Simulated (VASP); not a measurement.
# O (Fmmm) in VASP: single point with r2SCAN

Aim: the single point of O with r2SCAN.

All numbers are computed with VASP 6.6.1; they aren't measurements. Logs are shortened: lines on timing, memory, paths and dates and some standing lists are left out, and cuts for length are marked.

## Step 1: The cell of the first run

Symmetry: Fmmm, No. 69, orthorhombic system. The conventional cell has a = 3.098 Å, b = 4.417 Å, c = 7.010 Å, α = 90.00°, β = 90.00°, γ = 90.00°. Within 1.6 Å of O (site symmetry mm2) lie 1 O at 1.22 Å.

## Step 2: Single point, r2SCAN (strained)

File POSCAR:

```
O
1.0
    0.0000000000      2.2085016450      3.5050683150
    1.5491629650      0.0000000000      3.5050683150
    1.5491629650      2.2085016450      0.0000000000
O
2
Direct
    0.0871000000      0.0871000000      0.9129000000
    0.9129000000      0.9129000000      0.0871000000
```

File INCAR.step1:

```
SYSTEM = O
ALGO     = Normal         ! electronic algorithm
EDIFF    = 1E-4           ! SCF threshold, eV
ENCUT    = 520            ! plane-wave cutoff, eV
GGA      = PE             ! functional
ISMEAR   = 0              ! smearing method
LASPH    = .TRUE.         ! aspherical terms in the spheres
LCHARG   = .FALSE.        ! write CHGCAR
LREAL    = .FALSE.        ! projectors in reciprocal space
LWAVE    = .TRUE.         ! write WAVECAR
NBANDS   = 13             ! bands
NELM     = 100            ! most SCF steps
PREC     = Accurate       ! precision mode
SIGMA    = 0.1            ! smearing width, eV
```

File INCAR.step2:

```
SYSTEM = O
ALGO     = Normal         ! electronic algorithm
EDIFF    = 1E-7           ! SCF threshold, eV
ENCUT    = 520            ! plane-wave cutoff, eV
ISIF     = 2              ! what is computed and relaxed
ISMEAR   = 0              ! smearing method
ISTART   = 1            
LASPH    = .TRUE.         ! aspherical terms in the spheres
LCHARG   = .TRUE.         ! write CHGCAR
LELF     = .TRUE.         ! ELF
LMIXTAU  = .TRUE.       
LREAL    = .FALSE.        ! projectors in reciprocal space
LVHAR    = .TRUE.       
LWAVE    = .FALSE.        ! write WAVECAR
METAGGA  = R2SCAN         ! meta-GGA
NBANDS   = 13             ! bands
NELM     = 100            ! most SCF steps
PREC     = Accurate       ! precision mode
SIGMA    = 0.1            ! smearing width, eV
```

File KPOINTS:

```
k-points
0
G
  18 18 18
  0 0 0
```

Potentials or basis: VASP PAW PBE potentials, release 64 (O).

Run with:

```
$ cat potpaw_PBE.64/O/POTCAR > POTCAR
$ cp INCAR.step1 INCAR
$ mpirun -np 1 vasp_std > vasp.out
$ cp INCAR.step2 INCAR
$ mpirun -np 1 vasp_std > vasp.out
```

OUTCAR:

```text
SYSTEM = O
   EDIFF = 1E-7
   ENCUT = 520
   ISIF = 2
   ISMEAR = 0
   ISTART = 1
   LASPH = .TRUE.
   LREAL = .FALSE.
   METAGGA = R2SCAN
   NELM = 100
   PREC = Accurate

 ion  position               nearest neighbor table
   1  0.087  0.087  0.913-   2 1.22
   2  0.913  0.913  0.087-   1 1.22

  LATTYP: Found a face centered orthorhombic cell.
 ALAT       =     3.0983259300
 B/A-ratio  =     1.4256096324
 C/A-ratio  =     2.2625562282

  Lattice vectors:

 A1 = (   0.0000000000,   2.2085016450,   3.5050683150)
 A2 = (   1.5491629650,   0.0000000000,   3.5050683150)
 A3 = (   1.5491629650,   2.2085016450,   0.0000000000)

Analysis of symmetry for initial positions (statically):
=====================================================================
 Subroutine PRICEL returns:
 Original cell was already a primitive cell.

 Routine SETGRP: Setting up the symmetry group for a
 face centered orthorhombic supercell.

 Subroutine GETGRP returns: Found  8 space group operations
 (whereof  8 operations were pure point group operations)
 out of a pool of  8 trial point group operations.

The static configuration has the point symmetry D_2h.

Analysis of symmetry for dynamics (positions and initial velocities):
=====================================================================
 Subroutine PRICEL returns:
 Original cell was already a primitive cell.

 Routine SETGRP: Setting up the symmetry group for a
 face centered orthorhombic supercell.

 Subroutine GETGRP returns: Found  8 space group operations
 (whereof  8 operations were pure point group operations)
 out of a pool of  8 trial point group operations.

The dynamic configuration has the point symmetry D_2h.

 Subroutine INISYM returns: Found  8 space group operations
 (whereof  8 operations are pure point group operations),
 and found     1 'primitive' translations

----------------------------------------------------------------------------------------

                                     Primitive cell

  volume of cell :      23.9840

  direct lattice vectors                    reciprocal lattice vectors
     0.000000000  2.208501645  3.505068315    -0.322754940  0.226397839  0.142650572
     1.549162965  0.000000000  3.505068315     0.322754940 -0.226397839  0.142650572
     1.549162965  2.208501645  0.000000000     0.322754940  0.226397839 -0.142650572

  length of vectors
     4.142823121  3.832154718  2.697662953     0.419256388  0.419256388  0.419256388

  position of ions in fractional coordinates (direct lattice)
     0.087100000  0.087100000  0.912900000
     0.912900000  0.912900000  0.087100000

  ion indices of the primitive-cell ions
   primitive index   ion index
                 1           1
                 2           2

----------------------------------------------------------------------------------------

 KPOINTS: k-points

Automatic generation of k-mesh.
 Grid dimensions read from file:
 generate k-points for:   18   18   18

 Generating k-lattice:

  Cartesian coordinates                     Fractional coordinates (reciprocal lattice)
    -0.017930830  0.012577658  0.007925032     0.055555556  0.000000000  0.000000000
     0.017930830 -0.012577658  0.007925032     0.000000000  0.055555556  0.000000000
     0.017930830  0.012577658 -0.007925032    -0.000000000 -0.000000000  0.055555556

  Length of vectors
     0.023292022  0.023292022  0.023292022

  Shift w.r.t. Gamma in fractional coordinates (k-lattice)
     0.000000000  0.000000000  0.000000000

 Subroutine IBZKPT returns following result:
 ===========================================

 Found    865 irreducible k-points:

 Following reciprocal coordinates:
            Coordinates               Weight
  0.000000  0.000000  0.000000      1.000000
  0.055556 -0.000000 -0.000000      8.000000
  0.111111 -0.000000 -0.000000      8.000000
  0.166667 -0.000000 -0.000000      8.000000
  0.222222 -0.000000 -0.000000      8.000000
  0.277778 -0.000000 -0.000000      8.000000
[... 16 lines left out ...]
 -0.277778  0.055556  0.000000      8.000000
 -0.222222  0.055556  0.000000      8.000000
 [... further k-points ...]
   k-points           NKPTS =    865   k-points in BZ     NKDIM =    865   number of bands    NBANDS=     13
   number of dos      NEDOS =    301   number of ions     NIONS =      2
   total plane-waves  NPLWV =  19200
   dimension x,y,z NGX =    32 NGY =   30 NGZ =   20
   dimension x,y,z NGXF=    64 NGYF=   60 NGZF=   40
   ions per type =               2
   NGX,Y,Z   is equivalent  to a cutoff of  12.84, 13.01, 12.33 a.u.
   NGXF,Y,Z  is equivalent  to a cutoff of  25.68, 26.03, 24.65 a.u.
 SYSTEM =  O
   PREC   = accura    normal or accurate (medium, high low for compatibility)
   ISTART =      1    job   : 0-new  1-cont  2-samecut
   ICHARG =      0    charge: 1-file 2-atom 10-const
   ISPIN  =      1    spin polarized calculation?
   LNONCOLLINEAR =      F non collinear calculations
   LSORBIT =      F    spin-orbit coupling
   LASPH  =      T    aspherical Exc in radial PAW
   ENCUT  =  520.0 eV  38.22 Ry    6.18 a.u.   7.70  7.13  5.02*2*pi/ulx,y,z
   NELM   =    100;   NELMIN=  2; NELMDL=  0     # of ELM steps
   EDIFF  = 0.1E-06   stopping-criterion for ELM
   LREAL  =      F    real-space projection
   EDIFFG = 0.1E-05   stopping-criterion for IOM
   NSW    =      0    number of steps for IOM
   IBRION =     -1    ionic relax: 0-MD 1-quasi-New 2-CG
   NFREE  =      0    steps in history (QN), initial steepest desc. (CG)
   ISIF   =      2    stress and relaxation
   ISYM   =      2    0-nonsym 1-usesym 2-fastsym
   POTIM  = 0.5000    time-step for ionic-motion
   TEBEG  =    0.0;   TEEND  =   0.0 temperature during run
   PSTRESS=    0.0 pullay stress
   NELECT =      12.0000    total number of electrons
   NUPDOWN=      -1.0000    fix difference up-down
   EMIN   =  10.00;   EMAX   =-10.00  energy-range for DOS
   EFERMI =   0.00;   METHOD = LEGACY
   ISMEAR =     0;   SIGMA  =   0.10  broadening in eV -4-tet -1-fermi 0-gaus
   EFERMI_NEDOS =   21; number of points for ismear=-14 and -15
   IALGO  =     38    algorithm
   IMIX   =      4    mixing-type and parameters
     AMIX     =   0.40;   BMIX     =  1.00
     AMIX_MAG =   1.60;   BMIX_MAG =  1.00
  volume/ion in A,a.u.               =      11.99        80.93
  Fermi-wavevector in a.u.,A,eV,Ry     =   1.299655  2.455992 22.981649  1.689104
  Thomas-Fermi vector in A             =   2.430905
   LORBIT       =      0    0 simple, 1 ext, 2 COOP (PROOUT), +10 PAW based schemes
   METAGGA = R2SCAN    functional components
   LHFCALC =     F    Hartree Fock is set to
   AEXX    =    0.0000 exact exchange contribution
   IVDW    =     0    specifies the selected vdW correction
   LEPSILON=     F    determine dielectric tensor
   LRPA    =     F    only Hartree local field effects (RPA)
 non-spin polarized calculation
 Gauss-broadening in eV      SIGMA  =   0.10
  energy-cutoff  :      520.00
  volume of cell :       23.98
 maximum number of plane-waves:       664
   NGX = 15   NGY = 15   NGZ =  9

 number of electron      11.9999997 magnetization

 Free energy of the ion-electron system (eV)
  ---------------------------------------------------
  ext. energy  EPLUGINS =         0.00000000
  ---------------------------------------------------
  free energy    TOTEN  =       -11.12721703 eV

  energy without entropy =      -11.11894574  energy(sigma->0) =      -11.12308139

 E-fermi :  -0.3024     XC(G=0):  -9.7686

 val. band max:       -0.3029714007   @ k =  -0.3333   0.1667   0.2778
 cond. band min:      -0.3019977677   @ k =  -0.2778   0.2778   0.4444
 fundamental gap:      0.0009736330
 Fermi energy:        -0.3023696746

 k-point     1 :       0.0000    0.0000    0.0000
  band No.  band energies     occupation
      1     -28.5803      2.00000
      2     -15.2725      2.00000
      3      -9.2141      2.00000
      4      -6.3878      2.00000
      5      -6.1169      2.00000
      6       0.1583      0.00000
      7       0.6330      0.00000
      8       9.1387      0.00000
      9      10.9817      0.00000
     10      15.4949      0.00000
     11      18.9529      0.00000
     12      21.0260      0.00000
     13      24.8806      0.00000

 k-point     2 :       0.0556   -0.0000   -0.0000
  band No.  band energies     occupation
      1     -28.5685      2.00000
      2     -15.2719      2.00000
      3      -9.1870      2.00000
      4      -6.4279      2.00000
      5      -6.1500      2.00000
      6       0.1263      0.00000
      7       0.6036      0.00000
      8       9.2296      0.00000
      9      10.9849      0.00000
     10      15.4581      0.00000
     11      19.1227      0.00000
     12      20.8440      0.00000
     13      24.4745      0.00000

 k-point     3 :       0.1111   -0.0000   -0.0000
  band No.  band energies     occupation
      1     -28.5347      2.00000
      2     -15.2699      2.00000
      3      -9.1105      2.00000
      4      -6.5720      2.00000
      5      -6.2118      2.00000
      6       0.0154      0.00001
      7       0.5403      0.00000
      8       9.4716      0.00000
      9      11.0068      0.00000
     10      15.3952      0.00000
     11      19.5631      0.00000
     12      20.2790      0.00000
     13      23.6117      0.00000
[... 305 lines left out ...]
 k-point    23 :      -0.2778    0.0556    0.0000
  band No.  band energies     occupation
      1     -28.2854      2.00000
      2     -15.1544      2.00000
      3      -8.8574      2.00000
      4      -7.5988      2.00000
      5      -6.3658      2.00000
      6      -1.0787      2.00000
      7       0.4197      0.00000
      8      10.2106      0.00000
      9      12.2407      0.00000
     10      16.3397      0.00000
     11      17.0340      0.00000
     12      19.1978      0.00000
     13      22.3140      0.00000

 k-point    24 :      -0.2222    0.0556    0.0000
  band No.  band energies     occupation
      1     -28.3529      2.00000
      2     -15.1612      2.00000
      3      -8.9210      2.00000
      4      -7.3827      2.00000
      5      -6.3331      2.00000
      6      -0.8030      2.00000
      7       0.4270      0.00000
      8      10.3394      0.00000
      9      11.6168      0.00000
     10      16.1275      0.00000
     11      17.7503      0.00000
     12      19.7910      0.00000
     13      21.7105      0.00000

 [... further k-points ...]

------------------------ aborting loop because EDIFF is reached ----------------------------------------

  FORCE on cell =-STRESS in cart. coord.  units (eV):
  Direction    XX          YY          ZZ          XY          YZ          ZX
  --------------------------------------------------------------------------------------
  -------------------------------------------------------------------------------------
  Total       -1.0479727     -1.6867364      0.4653882     -0.0000000      0.0000000      0.0000000
  in kB      -70.0066382   -112.6773141     31.0888466     -0.0000000      0.0000000      0.0000000
  external PRESSURE =     -50.5317019 kB  Pullay stress =       0.0000000 kB

 VOLUME and BASIS-vectors are now :
 -----------------------------------------------------------------------------
  energy-cutoff  :      520.00
  volume of cell :       23.98
      direct lattice vectors                 reciprocal lattice vectors
     0.000000000  2.208501645  3.505068315    -0.322754940  0.226397839  0.142650572
     1.549162965  0.000000000  3.505068315     0.322754940 -0.226397839  0.142650572
     1.549162965  2.208501645  0.000000000     0.322754940  0.226397839 -0.142650572

 POSITION                                       TOTAL-FORCE (eV/Angst)
 -----------------------------------------------------------------------------------
      1.54916      2.20850      0.61058         0.000000      0.000000      0.077245
      1.54916      2.20850      6.39955         0.000000      0.000000     -0.077245
 -----------------------------------------------------------------------------------
    total drift:                                0.000000      0.000000      0.000000

  FREE ENERGIE OF THE ION-ELECTRON SYSTEM (eV)
  ---------------------------------------------------
  free  energy   TOTEN  =       -11.1272170331 eV

  energy  without entropy=      -11.1189457437  energy(sigma->0) =      -11.12308139
```

Run time: 13 min. Hardware: 1 thread of AMD EPYC 9R45 (Zen 5), shared host; peak memory 0.28 GiB.

Results:

* Free energy: -11.1272 eV
* Pressure: -5.1 GPa
* Largest force: 0.077 eV/Å
* Band gap on the k mesh: zero (bands 6 and 7 overlap by 1.42 eV)

Forces in eV/Å, atoms in the order of the input:
```
O    0.000  0.000  0.077
O    0.000  0.000 -0.077
```

Levels at points of the mesh, in eV from the Fermi level:
```csv
k point,band 3,band 4,band 5,band 6,band 7,band 8,band 9,band 10
"(0.00, 0.00, 0.00)",-8.91,-6.09,-5.81,0.46,0.94,9.44,11.28,15.80
"(0.50, 0.00, 0.00)",-8.48,-7.51,-6.12,-1.13,0.73,10.00,14.34,15.26
"(0.50, 0.50, 0.00)",-7.04,-6.27,-5.84,0.90,0.99,7.85,9.70,14.50
"(0.50, 0.00, 0.50)",-8.59,-7.69,-7.00,-0.66,-0.40,11.23,12.56,14.36
"(0.00, 0.50, 0.50)",-8.25,-7.26,-6.69,-1.64,0.25,9.92,12.18,16.52
```

Caveat: the cell differs from its parent crystal (strained); the standard files for N, O and F lose accuracy on very short bonds; spin is off for a triplet molecule; the stress differs along the axes, from -11 to 3 GPa; the PAW data sets were made with another functional, which shifts forces and pressure a little.
